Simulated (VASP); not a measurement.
## What goes wrong when LaSbTe is relaxed with a bad input

Some relaxations of LaSbTe get a fault in the input on purpose. Which of them show, and how? The starting structure is a computed structure from the Materials Project. The first relaxation on each setting starts from this cell expanded by 3 % in volume.

Program: VASP 6.6.1. Level of theory: Kohn-Sham DFT with plane waves and PAW; PBEsol. Results are calculated unless marked as measured.

**1. Starting point**

Symmetry: P4/nmm, No. 129, tetragonal system. The conventional cell has a = 4.410 Å, b = 4.410 Å, c = 9.740 Å, α = 90.00°, β = 90.00°, γ = 90.00°. Nearest to La lie 5 Te at 3.25 to 3.41 Å and 4 Sb at 3.49 Å. Te has 5 La at 3.25 to 3.41 Å nearest. Nearest to Sb lie 4 Sb at 3.12 Å and 4 La at 3.49 Å. Farther neighbours and most contacts between anions are not listed.

**2. Reference relaxation**

This run starts from the cell of an earlier relaxation, which isn't shown; the restart sets up the plane waves anew.

INCAR reads:

```
SYSTEM = LaSbTe
PREC = Accurate
ENCUT = 450
EDIFF = 1E-06
NELM = 100
ISMEAR = 0
SIGMA = 0.05
LREAL = .FALSE.
ALGO = Normal
GGA = PS
NBANDS = 28
LASPH = .TRUE.
LORBIT = 11
LWAVE = .FALSE.
LCHARG = .FALSE.
KPAR = 8
IBRION = 2
NSW = 50
ISIF = 3
EDIFFG = -0.006
```

POSCAR reads:

```
LaSbTe
1.0
    4.3582327645      0.0000000000      0.0000000000
    0.0000000000      4.3582327645      0.0000000000
    0.0000000000      0.0000000000      9.4829541093
La Te Sb
2 2 2
Direct
    0.5000000000      0.0000000000      0.2776689472
    0.0000000000      0.5000000000      0.7223310528
    0.5000000000      0.0000000000      0.6280598217
    0.0000000000      0.5000000000      0.3719401783
    0.5000000000      0.5000000000      0.0000000000
    0.0000000000      0.0000000000      0.0000000000
```

KPOINTS reads:

```
Automatic mesh
0
Gamma
6 6 4
0 0 0
```

PAW data sets: La, Te and Sb (PBE family, release 64).

Command:

```
> mpirun -np 8 vasp_std
```

What it wrote:

```text
[banner, memory and clock lines left out]
running    8 mpi-ranks, on    1 nodes
 distrk:  each k-point on    1 cores,    8 groups
 distr:  one band on    1 cores,    1 groups

 POSCAR found type information on POSCAR LaTeSb
 POSCAR found :  3 types and       6 ions
|                                                                             |
|           W    W    AA    RRRRR   N    N  II  N    N   GGGG   !!!           |
|           W    W   A  A   R    R  NN   N  II  NN   N  G    G  !!!           |
|           W    W  A    A  R    R  N N  N  II  N N  N  G       !!!           |
|           W WW W  AAAAAA  RRRRR   N  N N  II  N  N N  G  GGG   !            |
|           WW  WW  A    A  R   R   N   NN  II  N   NN  G    G                |
|           W    W  A    A  R    R  N    N  II  N    N   GGGG   !!!           |
|                                                                             |
|     For optimal performance we recommend to set                             |
|       NCORE = 2 up to number-of-cores-per-socket                            |
|     NCORE specifies how many cores store one orbital (NPAR=cpu/NCORE).      |
|     This setting can greatly improve the performance of VASP for DFT.       |
|     The default, NCORE=1 might be grossly inefficient on modern             |
|     multi-core architectures or massively parallel machines. Do your        |
|     Unfortunately you need to use the default for GW and RPA                |
|     calculations (for HF NCORE is supported but not extensively tested      |
|     yet).                                                                   |
|                                                                             |

|                                                                             |
|               ----> ADVICE to this user running VASP <----                  |
|                                                                             |
|     You enforced a specific xc type in the INCAR file but a different       |
|     [... a line on the potential file left out ...]
|     I HOPE YOU KNOW WHAT YOU ARE DOING!                                     |
|                                                                             |

 LDA part: xc-table for (Slater+PW92), standard interpolation
 POSCAR, INCAR and KPOINTS ok, starting setup
 FFT: planning ... GRIDC
 FFT: planning ... GRID_SOFT
 FFT: planning ... GRID
 WAVECAR not read
 entering main loop
       N       E                     dE             d eps       ncg     rms          rms(c)
DAV:   1     0.418918778050E+03    0.41892E+03   -0.14182E+04  1680   0.160E+03
DAV:   2     0.522948342866E+02   -0.36662E+03   -0.35787E+03  2384   0.321E+02
DAV:   3    -0.276780602564E+02   -0.79973E+02   -0.78073E+02  2668   0.166E+02
DAV:   4    -0.343941249366E+02   -0.67161E+01   -0.66668E+01  3128   0.529E+01
DAV:   5    -0.349119509382E+02   -0.51783E+00   -0.51727E+00  2848   0.123E+01    0.649E+00
DAV:   6    -0.347167190990E+02    0.19523E+00   -0.18030E+00  3184   0.882E+00    0.376E+00
DAV:   7    -0.346732076927E+02    0.43511E-01   -0.46115E-01  2744   0.355E+00    0.959E-01
DAV:   8    -0.346742366049E+02   -0.10289E-02   -0.60795E-02  3032   0.185E+00    0.566E-01
DAV:   9    -0.346744743425E+02   -0.23774E-03   -0.90989E-03  2928   0.548E-01    0.173E-01
DAV:  10    -0.346748206663E+02   -0.34632E-03   -0.16205E-03  3072   0.253E-01    0.706E-02
DAV:  11    -0.346749054220E+02   -0.84756E-04   -0.26887E-04  3272   0.965E-02    0.447E-02
DAV:  12    -0.346749926168E+02   -0.87195E-04   -0.29618E-04  2880   0.914E-02    0.154E-02
DAV:  13    -0.346750053306E+02   -0.12714E-04   -0.69962E-05  3312   0.408E-02    0.129E-02
DAV:  14    -0.346750106498E+02   -0.53192E-05   -0.27095E-05  3128   0.300E-02    0.572E-03
DAV:  15    -0.346750113413E+02   -0.69147E-06   -0.88393E-06  2768   0.145E-02
   1 F= -.34675011E+02 E0= -.34674530E+02  d E =-.346750E+02
 curvature:   0.00 expect dE= 0.000E+00 dE for cont linesearch  0.000E+00
 trial: gam= 0.00000 g(F)=  0.326E-05 g(S)=  0.936E-06 ort = 0.000E+00 (trialstep = 0.100E+01)
 search vector abs. value=  0.420E-05
 reached required accuracy - stopping structural energy minimisation
```

Wall time 16 s (8 MPI ranks of Intel Xeon 6975P-C (Granite Rapids), shared host); peak memory 2.9 GiB.

Lines that name or quote the potential files are left out of all logs, and their timing lines are given in words.

OUTCAR, selected parts (step 2):

```text
ion  position               nearest neighbor table
   1  0.500  0.000  0.278-   4 3.21   4 3.21   4 3.21   4 3.21   3 3.32   5 3.42   6 3.42   6 3.42
                             5 3.42
   2  0.000  0.500  0.722-   3 3.21   3 3.21   3 3.21   3 3.21   4 3.32   6 3.42   6 3.42   5 3.42
                             5 3.42
   3  0.500  0.000  0.628-   2 3.21   2 3.21   2 3.21   2 3.21   1 3.32
   4  0.000  0.500  0.372-   1 3.21   1 3.21   1 3.21   1 3.21   2 3.32
   5  0.500  0.500  0.000-   6 3.08   6 3.08   6 3.08   6 3.08   2 3.42   2 3.42   1 3.42   1 3.42

  LATTYP: Found a simple tetragonal cell.
 ALAT       =     4.3582327645
 C/A-ratio  =     2.1758714189

 Subroutine GETGRP returns: Found 16 space group operations
 (whereof  8 operations were pure point group operations)

The static configuration has the point symmetry D_2d.
 The point group associated with its full space group is D_4h.

 Found     30 irreducible k-points:

   k-points           NKPTS =     30   k-points in BZ     NKDIM =     30   number of bands    NBANDS=     28

   dimension x,y,z NGX =    30 NGY =   30 NGZ =   70
   dimension x,y,z NGXF=    60 NGYF=   60 NGZF=  140

   ENCUT  =  450.0 eV  33.07 Ry    5.75 a.u.   7.54  7.54 16.40*2*pi/ulx,y,z

   NELECT =      44.0000    total number of electrons

 k-points in reciprocal lattice and weights: Automatic mesh
   0.00000000  0.00000000  0.00000000       0.007
   0.16666667  0.00000000  0.00000000       0.028
   0.33333333  0.00000000  0.00000000       0.028
   0.50000000  0.00000000  0.00000000       0.014
   0.16666667  0.16666667  0.00000000       0.028
   0.33333333  0.16666667  0.00000000       0.056
   0.50000000  0.16666667  0.00000000       0.028
   0.33333333  0.33333333  0.00000000       0.028
   0.50000000  0.33333333  0.00000000       0.028
[...]
0.50000000  0.33333333  0.50000000       0.028
   0.50000000  0.50000000  0.50000000       0.007

 average (electrostatic) potential at core
       1 -96.0395       2 -96.0395       3 -85.6894       4 -85.6894       5 -84.4715
       6 -84.4715

 E-fermi :   7.7108

 k-point     1 :       0.0000    0.0000    0.0000
  band No.  band energies     occupation
    ...
     17       5.9279      2.00000
     18       5.9279      2.00000
     19       6.7877      2.00000
     20       7.1729      2.00000
     21       7.1729      2.00000
     22       7.7801      0.05001
     23       7.8604      0.00002
     24       9.3335      0.00000
     25       9.6406      0.00000
     26       9.7806      0.00000
    ...

 k-point     2 :       0.1667    0.0000    0.0000
  band No.  band energies     occupation
    ...
     17       5.7366      2.00000
     18       5.7752      2.00000
     19       6.0940      2.00000
     20       6.6750      2.00000
     21       7.1623      2.00000
     22       7.7775      0.05921
     23       8.5321      0.00000
     24       9.2755      0.00000
     25       9.4829      0.00000
     26       9.4964      0.00000
    ...

 k-point     3 :       0.3333    0.0000    0.0000
  band No.  band energies     occupation
    ...
     18       5.7280      2.00000
     19       5.9234      2.00000
     20       6.3768      2.00000
     21       6.9490      2.00000
     22       7.3482      2.00000
     23       8.3049      0.00000
     24       8.8378      0.00000
     25       9.4998      0.00000
     26       9.5698      0.00000
     27       9.8066      0.00000
    ...

  Total        0.0024197      0.0024197     -0.0102346      0.0000000      0.0000000     -0.0000000
  in kB        0.0215231      0.0215231     -0.0910367      0.0000000      0.0000000     -0.0000000
  external PRESSURE =      -0.0159968 kB  Pullay stress =       0.0000000 kB

  energy-cutoff  :      450.00
  volume of cell :      180.12
      direct lattice vectors                 reciprocal lattice vectors
     4.358232765  0.000000000  0.000000000     0.229450801  0.000000000  0.000000000
     0.000000000  4.358232765  0.000000000     0.000000000  0.229450801  0.000000000
     0.000000000  0.000000000  9.482954109     0.000000000  0.000000000  0.105452372

 POSITION                                       TOTAL-FORCE (eV/Angst)
 -----------------------------------------------------------------------------------
      2.17912      0.00000      2.63312        -0.000000      0.000000     -0.005566
      0.00000      2.17912      6.84983         0.000000      0.000000      0.005566
      2.17912      0.00000      5.95586         0.000000      0.000000      0.001673
      0.00000      2.17912      3.52709         0.000000     -0.000000     -0.001673
      2.17912      2.17912      0.00000         0.000000     -0.000000      0.000000
      0.00000      0.00000      0.00000         0.000000      0.000000      0.000000
 -----------------------------------------------------------------------------------
    total drift:                                0.000000      0.000000      0.000000

  FREE ENERGIE OF THE ION-ELECTRON SYSTEM (eV)
  ---------------------------------------------------
  free  energy   TOTEN  =       -34.6750113413 eV

  energy  without entropy=      -34.6740491451  energy(sigma->0) =      -34.67453024

 reached required accuracy - stopping structural energy minimisation

 total charge
# of ion       s       p       d       f       tot
--------------------------------------------------
    1        2.026   5.630   0.706   0.153   8.515
    2        2.026   5.630   0.706   0.153   8.515
    3        1.352   2.106   0.018   0.000   3.476
    4        1.352   2.106   0.018   0.000   3.476
    5        1.177   1.222   0.030   0.000   2.429
    6        1.177   1.222   0.030   0.000   2.429
--------------------------------------------------
tot          9.110  17.916   1.509   0.306  28.841

[... 3 further parts left out ...]
```

The run shows no gap at this level; if that holds and bands cross the Fermi level widely, this k-mesh is coarse for it. The PAW data sets were made with PBE, which is usual practice but a small mismatch for other functionals. The run keeps the 16 symmetry operations of its start, so it cannot find a distortion of lower symmetry.

The reference relaxation ends at 30.020 Å³ an atom.

**3. Relaxation with a smearing far too wide**

A slip made on purpose: a smearing far too wide. Against step 2 the input has SIGMA = 2 (also changed: NELM).

INCAR, as its differences from that of step 2:

```diff
@@ -4,5 +4,5 @@
 EDIFF = 1E-06
-NELM = 100
+NELM = 60
 ISMEAR = 0
-SIGMA = 0.05
+SIGMA = 2
 LREAL = .FALSE.
```

POSCAR reads:

```
LaSbTe
1.0
    4.4535334243      0.0000000000      0.0000000000
    0.0000000000      4.4535334243      0.0000000000
    0.0000000000      0.0000000000      9.8364188697
La Te Sb
2 2 2
Direct
    0.5000000000      0.0000000000      0.2776791800
    0.0000000000      0.5000000000      0.7223208200
    0.5000000000      0.0000000000      0.6274666200
    0.0000000000      0.5000000000      0.3725333800
    0.5000000000      0.5000000000      0.0000000000
    0.0000000000      0.0000000000      0.0000000000
```

KPOINTS is that of step 2.

Command:

```
> mpirun -np 8 vasp_std
```

What it wrote:

```text
[banner, memory and clock lines left out]
running    8 mpi-ranks, on    1 nodes
[...]
[... a notice as in an earlier step ...]

 [... a notice as in an earlier step ...]

 LDA part: xc-table for (Slater+PW92), standard interpolation
 POSCAR, INCAR and KPOINTS ok, starting setup
[...]
entering main loop
       N       E                     dE             d eps       ncg     rms          rms(c)
DAV:   1     0.406313368421E+03    0.40631E+03   -0.14146E+04  1680   0.156E+03
DAV:   2     0.442520878836E+02   -0.36206E+03   -0.35385E+03  2384   0.321E+02
DAV:   3    -0.306248128565E+02   -0.74877E+02   -0.72107E+02  2624   0.166E+02
DAV:   4    -0.371686330891E+02   -0.65438E+01   -0.64359E+01  3116   0.519E+01
[...]
DAV:  58    -0.370800294113E+02   -0.11584E-05   -0.12152E-05  1024   0.346E-03    0.606E-03
DAV:  59    -0.370800305697E+02   -0.11583E-05   -0.11922E-05  1080   0.338E-03    0.568E-03
DAV:  60    -0.370800317127E+02   -0.11431E-05   -0.11559E-05  1060   0.406E-03
[...]
1 F= -.37080032E+02 E0= -.33784434E+02  d E =-.370800E+02
[...]
|     Your highest band is occupied at some k-points! Unless you are          |
[... from here on, the cycles between the ionic steps are left out ...]
   2 F= -.37158889E+02 E0= -.33969332E+02  d E =-.788568E-01
[...]
|     Your highest band is occupied at some k-points! Unless you are          |
   3 F= -.37159004E+02 E0= -.33972691E+02  d E =-.789725E-01
   5 F= -.37178429E+02 E0= -.33948659E+02  d E =-.194247E-01
   7 F= -.37182355E+02 E0= -.33933938E+02  d E =-.392590E-02
   9 F= -.37184679E+02 E0= -.33953809E+02  d E =-.232430E-02
  11 F= -.37186129E+02 E0= -.33958273E+02  d E =-.144997E-02
  13 F= -.37186584E+02 E0= -.33955496E+02  d E =-.382677E-03
  15 F= -.37186680E+02 E0= -.33951765E+02  d E =-.478579E-03
  17 F= -.37187130E+02 E0= -.33958791E+02  d E =-.450608E-03
  19 F= -.37187203E+02 E0= -.33960423E+02  d E =-.708235E-04
  21 F= -.37187277E+02 E0= -.33961545E+02  d E =-.448953E-04
  23 F= -.37187333E+02 E0= -.33958366E+02  d E =-.755038E-05
  25 F= -.37187350E+02 E0= -.33957849E+02  d E =-.246466E-04
  27 F= -.37187356E+02 E0= -.33960766E+02  d E =-.579194E-05
  28 F= -.37187363E+02 E0= -.33959900E+02  d E =-.130474E-04
[...]
reached required accuracy - stopping structural energy minimisation
```

Run time: 4.2 min. Hardware: 8 MPI ranks; peak memory 3.2 GiB; 34 min of CPU time.

Parts of OUTCAR (step 3):

```text
  Total        0.0145498      0.0145498      0.0001856      0.0000000      0.0000000      0.0000000
  in kB        0.1248282      0.1248282      0.0015926      0.0000000      0.0000000      0.0000000
  external PRESSURE =       0.0837497 kB  Pullay stress =       0.0000000 kB

 POSITION                                       TOTAL-FORCE (eV/Angst)
 -----------------------------------------------------------------------------------
      2.24040      0.00000      2.57247         0.000000     -0.000000     -0.005126
     -0.00000      2.24040      6.72886        -0.000000      0.000000      0.005126
      2.24040      0.00000      5.90200        -0.000000      0.000000      0.000972
     -0.00000      2.24040      3.39933         0.000000     -0.000000     -0.000972
      2.24040      2.24040     -0.00000        -0.000000     -0.000000      0.000000
      0.00000      0.00000      0.00000        -0.000000     -0.000000      0.000000
 -----------------------------------------------------------------------------------
    total drift:                                0.000000     -0.000000      0.000000

  FREE ENERGIE OF THE ION-ELECTRON SYSTEM (eV)
  ---------------------------------------------------
  free  energy   TOTEN  =       -37.1873634643 eV

  energy  without entropy=      -30.7324359158  energy(sigma->0) =      -33.95989969

[... 2 parts as in an earlier step ...]

[... 2 further parts left out ...]
[key lines of the parts left out:]
E-fermi :   7.6460
```

Logs of long relaxations may skip ionic steps without a mark.

With a smearing far too wide the cell ends at 31.125 Å³ an atom, +3.68 % from the reference, a by +2.8 % and c by -1.9 %.

**4. Relaxation with the cell held fixed (ISIF = 2)**

A slip made on purpose: the cell held fixed (ISIF = 2). Against step 2 the input has ISIF = 2 (also changed: NELM).

INCAR, as its differences from that of step 3:

```diff
@@ -6,3 +6,3 @@
 ISMEAR = 0
-SIGMA = 2
+SIGMA = 0.05
 LREAL = .FALSE.
@@ -18,3 +18,3 @@
 NSW = 50
-ISIF = 3
+ISIF = 2
 EDIFFG = -0.006
```

POSCAR is that of step 3.

KPOINTS is that of step 3.

Command:

```
> mpirun -np 8 vasp_std
```

What it wrote:

```text
[... set-up lines as in an earlier step ...]
 entering main loop
       N       E                     dE             d eps       ncg     rms          rms(c)
DAV:   1     0.413113296771E+03    0.41311E+03   -0.14146E+04  1680   0.156E+03
DAV:   2     0.512622303878E+02   -0.36185E+03   -0.35362E+03  2384   0.316E+02
DAV:   3    -0.273748527863E+02   -0.78637E+02   -0.76588E+02  2624   0.160E+02
DAV:   4    -0.340920888363E+02   -0.67172E+01   -0.66841E+01  3116   0.524E+01
[...]
DAV:  14    -0.344677895623E+02   -0.38463E-05   -0.16677E-05  3184   0.173E-02    0.106E-02
DAV:  15    -0.344677911243E+02   -0.15620E-05   -0.12466E-05  3072   0.201E-02    0.825E-03
DAV:  16    -0.344677911387E+02   -0.14472E-07   -0.16205E-06  1928   0.904E-03
   1 F= -.34467791E+02 E0= -.34467405E+02  d E =-.344678E+02
[...]
2 F= -.34467843E+02 E0= -.34467457E+02  d E =-.520946E-04
[...]
3 F= -.34467938E+02 E0= -.34467551E+02  d E =-.146748E-03
[...]
4 F= -.34467858E+02 E0= -.34467471E+02  d E =-.670372E-04
[...]
5 F= -.34467952E+02 E0= -.34467565E+02  d E =-.160657E-03
[...]
reached required accuracy - stopping structural energy minimisation
```

Wall time 42 s (8 MPI ranks); peak memory 3.2 GiB; 5.4 min of CPU time.

OUTCAR, selected parts (step 4):

```text
  Total       -5.0243526     -5.0243526     -5.0661576      0.0000000      0.0000000      0.0000000
  in kB      -41.2614268    -41.2614268    -41.6047419      0.0000000      0.0000000      0.0000000
  external PRESSURE =     -41.3758652 kB  Pullay stress =       0.0000000 kB

 POSITION                                       TOTAL-FORCE (eV/Angst)
 -----------------------------------------------------------------------------------
      2.22677      0.00000      2.73240        -0.000000     -0.000000     -0.005311
      0.00000      2.22677      7.10402        -0.000000      0.000000      0.005311
      2.22677      0.00000      6.17850         0.000000     -0.000000      0.000715
      0.00000      2.22677      3.65792        -0.000000      0.000000     -0.000715
      2.22677      2.22677      0.00000        -0.000000      0.000000     -0.000000
      0.00000      0.00000      0.00000        -0.000000     -0.000000     -0.000000
 -----------------------------------------------------------------------------------
    total drift:                                0.000000      0.000000      0.000000

  FREE ENERGIE OF THE ION-ELECTRON SYSTEM (eV)
  ---------------------------------------------------
  free  energy   TOTEN  =       -34.4679517958 eV

  energy  without entropy=      -34.4671782860  energy(sigma->0) =      -34.46756504

[... 2 parts as in an earlier step ...]

[... 2 further parts left out ...]
[key lines of the parts left out:]
E-fermi :   6.7274
```

With the cell held fixed (ISIF = 2) the cell ends at 32.516 Å³ an atom, +8.31 % from the reference.

(Continued in part 2 of 2.)

[Lines on the potential files, build, host, timing and source positions are cut from VASP's logs without a mark.]

[Logs are printed without paths, hosts, clocks, repeated set-up lines and the standing remarks that a program may print on its own settings, such as how far it seeks lower states.]

[Hosts, paths, dates, database ids (printed as entryN), source tags and the programs' standing remarks are cut or masked in the printed files.]
